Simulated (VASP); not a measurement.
Write the native input for VASP 6.6.1 that does the following.

```yaml
Task: single point
Functional: PBE
Potentials_or_basis: VASP PAW PBE potentials, release 64 (Se, Al)
Cutoff: 520 eV
k_mesh: 3 × 2 × 2
Occupations: methfessel-paxton, width 0.15 eV
Spin: no spin polarisation
Dipole_correction: no
Further_INCAR_settings: LREAL = Auto; ALGO = Fast; EDIFF = 1e-06; NBANDS = 60
```

The structure of Al8Se11 (a cell with a defect) lies in POSCAR:

```
Al8Se11
1.0
   -0.0000002900      6.7372690000     -0.0000001700
   11.6926142900     -6.7372685000      0.0000001700
    3.7851040000      0.0000000000     -6.2746500000
Se Al
11 8
Direct
    0.7973936003      0.1728412908     -0.0091686558
    0.4250393849      0.1213792610      0.5165438627
    0.1510817472      0.0091887939      0.0709084930
    0.4624548824      0.3461058355      0.0177369224
    0.2392771181      0.3420557322      0.5101366638
    0.7851047247      0.6855389129     -0.0127819109
    0.6208685351      0.6815091805      0.4832623350
    0.0950265213      0.4863524789      0.0215537228
    0.9137503642      0.4829690256      0.5062803386
    0.4635542753      0.8394437373     -0.0030886083
    0.2491326913      0.8157099510      0.5182526669
    0.4811739161      0.0485282883      0.8669108120
    0.5858207024      0.0468686468      0.3592308588
    0.1926298763      0.2142261799      0.8841764885
    0.1156050874      0.1859120758      0.3669505091
    0.4732090361      0.5491273755      0.8712578411
    0.6475317534      0.5393462660      0.3762893519
    0.1452908437      0.6910100878      0.9083469345
    0.2790534115      0.6873803380      0.3869782489
```

One way to write it, as run:

INCAR

```
ALGO = Fast
EDIFF = 1E-6
ENCUT = 520
GGA = PE
ISIF = 2
ISMEAR = 1
LASPH = True
LCHARG = False
LREAL = Auto
LWAVE = False
NBANDS = 60
NELM = 100
PREC = Accurate
SIGMA = 0.15
```

KPOINTS

```
k-points
0
Gamma
  3 2 2
```

Potentials or basis: VASP PAW PBE potentials, release 64 (Se, Al).

Run with:

```sh
$ cat potpaw_PBE.64/Se/POTCAR potpaw_PBE.64/Al/POTCAR > POTCAR
$ mpirun -np 1 vasp_std > vasp.out
```

It gave:

The pressure is 1.0 GPa. The largest force is 1.034 eV/Å. The band gap on the k mesh is 1.81 eV, direct.

Caveat: the k mesh is coarse (spacing up to 0.50 Å⁻¹), so the values aren't converged.

Run time: 4.2 min on 1 thread of Intel(R) Xeon(R) Platinum 8488C (Sapphire Rapids), on a shared host, peak memory 0.62 GiB.
